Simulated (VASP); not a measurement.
A run of VASP 6.6.1:

Contents of INCAR:

```
PREC = Accurate
ENCUT = 520
EDIFF = 1E-7
ISMEAR = 0
SIGMA = 0.023
LREAL = F
LASPH = T
NELM = 60
ALGO = Fast
ISIF = 2
LWAVE = F
LCHARG = F
GGA = PE
NBANDS = 15
```

KPOINTS

```
Automatic mesh
0
Gamma
  8 8 8
```

The input POSCAR:

```
YSb
1.0
    0.0000000000      3.0950000000      3.0950000000
    3.0950000000      0.0000000000      3.0950000000
    3.0950000000      3.0950000000      0.0000000000
Sb Y
1 1
Direct
    0.0000000000      0.0000000000      0.0000000000
    0.5000000000      0.5000000000      0.5000000000
```

Potentials or basis: VASP PAW PBE potentials, release 64 (Sb, Y_sv).

The run is started by

```console
$ cat potpaw_PBE.64/Sb/POTCAR potpaw_PBE.64/Y_sv/POTCAR > POTCAR
$ mpirun -np 1 vasp_std > vasp.out
```

Hardware: 1 thread of AMD EPYC 9R45 96-Core Processor (Zen 5), with other jobs on the host.

**Question.** How long does it take, and how much memory?

**Answer.** Wall time 41 s on 1 thread of AMD EPYC 9R45 96-Core Processor (Zen 5), with other jobs on the host, peak memory 0.2 GiB. Counts: scf iterations 20, k points 29.
